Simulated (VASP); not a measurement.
# Si (I4_1/amd) in VASP: further runs

The runs below take Si through single point, with r2SCAN.

Everything below comes from runs of VASP 6.6.1. Logs are shortened: lines on timing, memory, paths and dates and some standing lists are left out, and cuts for length are marked.

## (1) The cell of the first run

The structure is tetragonal, space group I4_1/amd (No. 141). Conventional cell: a = 4.311 Å, b = 4.311 Å, c = 4.310 Å, α = 90.00°, β = 90.00°, γ = 90.00°. Within 3.2 Å of Si (site symmetry -4m2) lie 4 Si at 2.41 Å.

## (2) Single point, r2SCAN

POSCAR

```
Si
1.0
    0.0000000000      3.0481654620      2.1550529816
    3.0481654620      0.0000000000      2.1550529816
    3.0481654620      3.0481654620      0.0000000000
Si
2
Direct
    0.5000000000      0.5000000000      0.5000000000
    0.7500000000      0.7500000000      0.7500000000
```

INCAR.step1

```
SYSTEM = Si
PREC     = Accurate       ! precision mode
ENCUT    = 520            ! plane-wave cutoff, eV
ISMEAR   = 0              ! smearing method
SIGMA    = 0.05           ! smearing width, eV
LREAL    = .FALSE.        ! projectors in reciprocal space
LASPH    = .TRUE.         ! aspherical terms in the spheres
NELM     = 60             ! most SCF steps
NBANDS   = 11             ! bands
GGA      = PE             ! functional
ALGO     = Normal         ! electronic algorithm
EDIFF    = 1E-4           ! SCF threshold, eV
LWAVE    = .TRUE.         ! write WAVECAR
LCHARG   = .FALSE.        ! write CHGCAR
```

INCAR.step2

```
SYSTEM = Si
PREC     = Accurate       ! precision mode
ENCUT    = 520            ! plane-wave cutoff, eV
EDIFF    = 1E-7           ! SCF threshold, eV
ISMEAR   = 0              ! smearing method
SIGMA    = 0.05           ! smearing width, eV
LREAL    = .FALSE.        ! projectors in reciprocal space
LASPH    = .TRUE.         ! aspherical terms in the spheres
NELM     = 60             ! most SCF steps
ALGO     = Normal         ! electronic algorithm
ISIF     = 2              ! what is computed and relaxed
LWAVE    = .FALSE.        ! write WAVECAR
LCHARG   = .FALSE.        ! write CHGCAR
METAGGA  = R2SCAN         ! meta-GGA
LMIXTAU  = .TRUE.       
NBANDS   = 11             ! bands
ISTART   = 1
```

KPOINTS

```
regular mesh
0
G
  10 10 10
  0 0 0
```

Potentials or basis: VASP PAW PBE potentials, release 64 (Si).

Run with:

```console
$ cat potpaw_PBE.64/Si/POTCAR > POTCAR
$ cp INCAR.step1 INCAR
$ mpirun -np 1 vasp_std > vasp.out
$ cp INCAR.step2 INCAR
$ mpirun -np 1 vasp_std > vasp.out
```

OUTCAR:

```text
SYSTEM = Si
   PREC = Accurate
   ENCUT = 520
   EDIFF = 1E-7
   ISMEAR = 0
   LREAL = .FALSE.
   LASPH = .TRUE.
   NELM = 60
   ISIF = 2
   METAGGA = R2SCAN
   ISTART = 1

 ion  position               nearest neighbor table
   1  0.500  0.500  0.500-   2 2.41   2 2.41   2 2.41   2 2.41
   2  0.750  0.750  0.750-   1 2.41   1 2.41   1 2.41   1 2.41

  LATTYP: Found a body centered tetragonal cell.
 ALAT       =     4.3107569367
 C/A-ratio  =     0.9998489886

  Lattice vectors:

 A1 = (   0.0000000000,  -3.0481654620,  -2.1550529816)
 A2 = (   0.0000000000,   3.0481654620,  -2.1550529816)
 A3 = (   3.0481654620,   0.0000000000,   2.1550529816)

Analysis of symmetry for initial positions (statically):
=====================================================================
 Subroutine PRICEL returns:
 Original cell was already a primitive cell.

 Routine SETGRP: Setting up the symmetry group for a
 body centered tetragonal supercell.

 Subroutine GETGRP returns: Found 16 space group operations
 (whereof  8 operations were pure point group operations)
 out of a pool of 16 trial point group operations.

The static configuration has the point symmetry D_2d.
 The point group associated with its full space group is D_4h.

Analysis of symmetry for dynamics (positions and initial velocities):
=====================================================================
 Subroutine PRICEL returns:
 Original cell was already a primitive cell.

 Routine SETGRP: Setting up the symmetry group for a
 body centered tetragonal supercell.

 Subroutine GETGRP returns: Found 16 space group operations
 (whereof  8 operations were pure point group operations)
 out of a pool of 16 trial point group operations.

The dynamic configuration has the point symmetry D_2d.
 The point group associated with its full space group is D_4h.

 Subroutine INISYM returns: Found 16 space group operations
 (whereof  8 operations are pure point group operations),
 and found     1 'primitive' translations

----------------------------------------------------------------------------------------

                                     Primitive cell

  volume of cell :      40.0465

  direct lattice vectors                    reciprocal lattice vectors
     0.000000000  3.048165462  2.155052982    -0.164033090  0.164033090  0.232012857
     3.048165462  0.000000000  2.155052982     0.164033090 -0.164033090  0.232012857
     3.048165462  3.048165462  0.000000000     0.164033090  0.164033090 -0.232012857

  length of vectors
     3.733037106  3.733037106  4.310756937     0.328090956  0.328090956  0.328090956

  position of ions in fractional coordinates (direct lattice)
     0.500000000  0.500000000  0.500000000
     0.750000000  0.750000000  0.750000000

  ion indices of the primitive-cell ions
   primitive index   ion index
                 1           1
                 2           2

----------------------------------------------------------------------------------------

 KPOINTS: regular mesh

Automatic generation of k-mesh.
 Grid dimensions read from file:
 generate k-points for:   10   10   10

 Generating k-lattice:

  Cartesian coordinates                     Fractional coordinates (reciprocal lattice)
    -0.016403309  0.016403309  0.023201286     0.100000000 -0.000000000  0.000000000
     0.016403309 -0.016403309  0.023201286    -0.000000000  0.100000000  0.000000000
     0.016403309  0.016403309 -0.023201286     0.000000000  0.000000000  0.100000000

  Length of vectors
     0.032809096  0.032809096  0.032809096

  Shift w.r.t. Gamma in fractional coordinates (k-lattice)
     0.000000000  0.000000000  0.000000000

 Subroutine IBZKPT returns following result:
 ===========================================

 Found    102 irreducible k-points:

 Following reciprocal coordinates:
            Coordinates               Weight
  0.000000  0.000000  0.000000      1.000000
  0.100000  0.000000  0.000000      8.000000
  0.200000  0.000000  0.000000      8.000000
  0.300000  0.000000  0.000000      8.000000
  0.400000  0.000000  0.000000      8.000000
  0.500000  0.000000  0.000000      4.000000
[... 16 lines left out ...]
  0.300000  0.300000  0.000000      2.000000
  0.400000  0.300000  0.000000      8.000000
 [... further k-points ...]
   k-points           NKPTS =    102   k-points in BZ     NKDIM =    102   number of bands    NBANDS=     11
   number of dos      NEDOS =    301   number of ions     NIONS =      2
   total plane-waves  NPLWV =  25088
   dimension x,y,z NGX =    28 NGY =   28 NGZ =   32
   dimension x,y,z NGXF=    56 NGYF=   56 NGZF=   64
   ions per type =               2
   NGX,Y,Z   is equivalent  to a cutoff of  12.47, 12.47, 12.34 a.u.
   NGXF,Y,Z  is equivalent  to a cutoff of  24.94, 24.94, 24.68 a.u.
 SYSTEM =  Si
   PREC   = accura    normal or accurate (medium, high low for compatibility)
   ISTART =      1    job   : 0-new  1-cont  2-samecut
   ICHARG =      0    charge: 1-file 2-atom 10-const
   ISPIN  =      1    spin polarized calculation?
   LNONCOLLINEAR =      F non collinear calculations
   LSORBIT =      F    spin-orbit coupling
   LASPH  =      T    aspherical Exc in radial PAW
   ENCUT  =  520.0 eV  38.22 Ry    6.18 a.u.   6.94  6.94  8.02*2*pi/ulx,y,z
   NELM   =     60;   NELMIN=  2; NELMDL=  0     # of ELM steps
   EDIFF  = 0.1E-06   stopping-criterion for ELM
   LREAL  =      F    real-space projection
   EDIFFG = 0.1E-05   stopping-criterion for IOM
   NSW    =      0    number of steps for IOM
   IBRION =     -1    ionic relax: 0-MD 1-quasi-New 2-CG
   NFREE  =      0    steps in history (QN), initial steepest desc. (CG)
   ISIF   =      2    stress and relaxation
   ISYM   =      2    0-nonsym 1-usesym 2-fastsym
   POTIM  = 0.5000    time-step for ionic-motion
   TEBEG  =    0.0;   TEEND  =   0.0 temperature during run
   PSTRESS=    0.0 pullay stress
   NELECT =       8.0000    total number of electrons
   NUPDOWN=      -1.0000    fix difference up-down
   EMIN   =  10.00;   EMAX   =-10.00  energy-range for DOS
   EFERMI =   0.00;   METHOD = LEGACY
   ISMEAR =     0;   SIGMA  =   0.05  broadening in eV -4-tet -1-fermi 0-gaus
   EFERMI_NEDOS =   21; number of points for ismear=-14 and -15
   IALGO  =     38    algorithm
   IMIX   =      4    mixing-type and parameters
     AMIX     =   0.40;   BMIX     =  1.00
     AMIX_MAG =   1.60;   BMIX_MAG =  1.00
  volume/ion in A,a.u.               =      20.02       135.12
  Fermi-wavevector in a.u.,A,eV,Ry     =   0.957010  1.808487 12.461143  0.915868
  Thomas-Fermi vector in A             =   2.085990
   LORBIT       =      0    0 simple, 1 ext, 2 COOP (PROOUT), +10 PAW based schemes
   METAGGA = R2SCAN    functional components
   LHFCALC =     F    Hartree Fock is set to
   AEXX    =    0.0000 exact exchange contribution
   IVDW    =     0    specifies the selected vdW correction
   LEPSILON=     F    determine dielectric tensor
   LRPA    =     F    only Hartree local field effects (RPA)
 non-spin polarized calculation
 Gauss-broadening in eV      SIGMA  =   0.05
  energy-cutoff  :      520.00
  volume of cell :       40.05
 maximum number of plane-waves:      1103
   NGX = 13   NGY = 13   NGZ = 17

 number of electron       8.0000000 magnetization

 Free energy of the ion-electron system (eV)
  ---------------------------------------------------
  ext. energy  EPLUGINS =         0.00000000
  ---------------------------------------------------
  free energy    TOTEN  =       -16.91413190 eV

  energy without entropy =      -16.91380233  energy(sigma->0) =      -16.91396711

 E-fermi :   5.7935     XC(G=0):  -9.9798

 val. band max:        5.7661689193   @ k =   0.2000   0.0000   0.2000
 cond. band min:       5.8389384792   @ k =   0.3000   0.0000   0.0000
 fundamental gap:      0.0727695599
 Fermi energy:         5.7935245857

 k-point     1 :       0.0000    0.0000    0.0000
  band No.  band energies     occupation
      1      -6.6421      2.00000
      2       5.2837      2.00000
      3       5.2837      2.00000
      4       7.2705      0.00000
      5       8.2830      0.00000
      6       8.7427      0.00000
      7       9.7756      0.00000
      8       9.7756      0.00000
      9      11.2188      0.00000
     10      14.6759      0.00000
     11      14.7826      0.00000

 k-point     2 :       0.1000    0.0000    0.0000
  band No.  band energies     occupation
      1      -6.4953      2.00000
      2       4.5427      2.00000
      3       5.0000      2.00000
      4       6.7058      0.00000
      5       8.0623      0.00000
      6       9.2181      0.00000
      7       9.7753      0.00000
      8      10.4166      0.00000
      9      11.4672      0.00000
     10      14.0610      0.00000
     11      15.3913      0.00000

 k-point     3 :       0.2000    0.0000    0.0000
  band No.  band energies     occupation
      1      -6.0613      2.00000
      2       2.8707      2.00000
      3       4.4193      2.00000
      4       6.2002      0.00000
      5       7.3518      0.00000
      6       9.3470      0.00000
      7       9.7424      0.00000
      8      12.0929      0.00000
      9      12.7090      0.00000
     10      13.8777      0.00000
     11      16.6608      0.00000
[... 267 lines left out ...]
 k-point    23 :       0.3000    0.3000    0.0000
  band No.  band energies     occupation
      1      -4.2396      2.00000
      2       1.9968      2.00000
      3       2.3825      2.00000
      4       2.3825      2.00000
      5       4.8637      2.00000
      6       9.7721      0.00000
      7      12.2965      0.00000
      8      12.2965      0.00000
      9      14.0804      0.00000
     10      16.3211      0.00000
     11      22.2040      0.00000

 k-point    24 :       0.4000    0.3000    0.0000
  band No.  band energies     occupation
      1      -3.4263      2.00000
      2       0.5442      2.00000
      3       2.0105      2.00000
      4       2.4272      2.00000
      5       5.0090      2.00000
      6       8.7175      0.00000
      7      12.5186      0.00000
      8      12.8934      0.00000
      9      15.9485      0.00000
     10      17.1381      0.00000
     11      20.8216      0.00000

 [... further k-points ...]

------------------------ aborting loop because EDIFF is reached ----------------------------------------

  FORCE on cell =-STRESS in cart. coord.  units (eV):
  Direction    XX          YY          ZZ          XY          YZ          ZX
  --------------------------------------------------------------------------------------
  -------------------------------------------------------------------------------------
  Total       -2.3161791     -2.3161791      1.5981255      0.0000000     -0.0000000      0.0000000
  in kB      -92.6654205    -92.6654205     63.9376159      0.0000000     -0.0000000      0.0000000
  external PRESSURE =     -40.4644084 kB  Pullay stress =       0.0000000 kB

 VOLUME and BASIS-vectors are now :
 -----------------------------------------------------------------------------
  energy-cutoff  :      520.00
  volume of cell :       40.05
      direct lattice vectors                 reciprocal lattice vectors
     0.000000000  3.048165462  2.155052982    -0.164033090  0.164033090  0.232012857
     3.048165462  0.000000000  2.155052982     0.164033090 -0.164033090  0.232012857
     3.048165462  3.048165462  0.000000000     0.164033090  0.164033090 -0.232012857

 POSITION                                       TOTAL-FORCE (eV/Angst)
 -----------------------------------------------------------------------------------
      3.04817      3.04817      2.15505         0.000000      0.000000     -0.000000
      4.57225      4.57225      3.23258        -0.000000     -0.000000      0.000000
 -----------------------------------------------------------------------------------
    total drift:                                0.000000      0.000000     -0.000000

  FREE ENERGIE OF THE ION-ELECTRON SYSTEM (eV)
  ---------------------------------------------------
  free  energy   TOTEN  =       -16.9141318983 eV

  energy  without entropy=      -16.9138023275  energy(sigma->0) =      -16.91396711
```

Run time: 2.2 min. Hardware: 1 thread of Intel Xeon Platinum 8259CL at 2.50GHz (Skylake/Cascade Lake), shared host; peak memory 0.17 GiB.

What came out:

```
Free energy            : -16.9141 eV
Pressure               : -4.0 GPa
Band gap on the k mesh : zero (band 4 reaches 7.27 eV, above the bottom of band 5 at 4.60 eV)
```

Levels at points of the mesh, in eV from the Fermi level:
| k point | band 1 | band 2 | band 3 | band 4 | band 5 | band 6 | band 7 | band 8 |
| --- | --- | --- | --- | --- | --- | --- | --- | --- |
| (0.00, 0.00, 0.00) | -12.44 | -0.51 | -0.51 | 1.48 | 2.49 | 2.95 | 3.98 | 3.98 |
| (0.50, 0.00, 0.00) | -9.78 | -7.11 | -2.40 | -0.27 | 0.21 | 2.51 | 6.25 | 8.28 |
| (0.50, 0.50, 0.00) | -6.79 | -6.79 | -4.42 | -4.42 | -0.36 | -0.36 | 10.36 | 10.36 |
| (0.50, 0.00, 0.50) | -8.70 | -8.70 | -1.56 | -1.56 | 2.41 | 2.41 | 7.11 | 7.11 |

Caveat: the PAW data sets were made with another functional, which shifts forces and pressure a little.

## (3) Single point, r2SCAN

POSCAR

```
Si
1.0
    0.0000000000      2.4193305304      3.4209333700
    2.4193305304      0.0000000000      3.4209333700
    2.4193305304      2.4193305304      0.0000000000
Si
2
Direct
    0.5000000000      0.5000000000      0.5000000000
    0.7500000000      0.7500000000      0.7500000000
```

INCAR.step1

```
SYSTEM = Si
PREC = Accurate
ENCUT = 520
ISMEAR = 0
SIGMA = 0.05
LREAL = .FALSE.
LASPH = .TRUE.
NELM = 100
NBANDS = 11
GGA = PE
ALGO = Normal
EDIFF = 1E-4
LWAVE = .TRUE.
LCHARG = .FALSE.
```

INCAR.step2

```
SYSTEM = Si
PREC = Accurate
ENCUT = 520
EDIFF = 1E-6
ISMEAR = 0
SIGMA = 0.05
LREAL = .FALSE.
LASPH = .TRUE.
NELM = 100
ALGO = Normal
ISIF = 2
LWAVE = .FALSE.
LCHARG = .TRUE.
METAGGA = R2SCAN
LMIXTAU = .TRUE.
LELF = .TRUE.
LVHAR = .TRUE.
NBANDS = 11
ISTART = 1
```

KPOINTS is that of step 2.

Potentials or basis: VASP PAW PBE potentials, release 64 (Si).

Run with:

```console
$ cat potpaw_PBE.64/Si/POTCAR > POTCAR
$ cp INCAR.step1 INCAR
$ mpirun -np 1 vasp_std > vasp.out
$ cp INCAR.step2 INCAR
$ mpirun -np 1 vasp_std > vasp.out
```

Wall time 3.5 min (1 thread of Intel Xeon Platinum 8259CL at 2.50GHz (Skylake/Cascade Lake), shared host); peak memory 0.18 GiB.

It converged, with:

```
Free energy            : -16.3316 eV
Pressure               : -2.8 GPa
Band gap on the k mesh : zero (band 4 reaches 7.35 eV, above the bottom of band 5 at 5.84 eV)
```

Stress tensor (GPa, compression positive):
```
  8.10   0.00   0.00
  0.00   8.10   0.00
  0.00   0.00 -24.51
```

Levels at points of the mesh, in eV from the Fermi level:
```csv
k point,band 2,band 3,band 4,band 5,band 6,band 7
"(0.00, 0.00, 0.00)",-2.83,0.48,0.95,0.95,2.48,2.48
"(0.50, 0.00, 0.00)",-7.66,-3.48,-1.04,0.61,4.76,4.93
"(0.50, 0.50, 0.00)",-9.95,-1.21,-1.21,2.65,2.65,9.69
"(0.50, 0.00, 0.50)",-7.70,-3.96,-3.96,-0.25,-0.25,6.20
```

Caveat: the PAW data sets were made with another functional, which shifts forces and pressure a little.

[end of part 1 of 2]
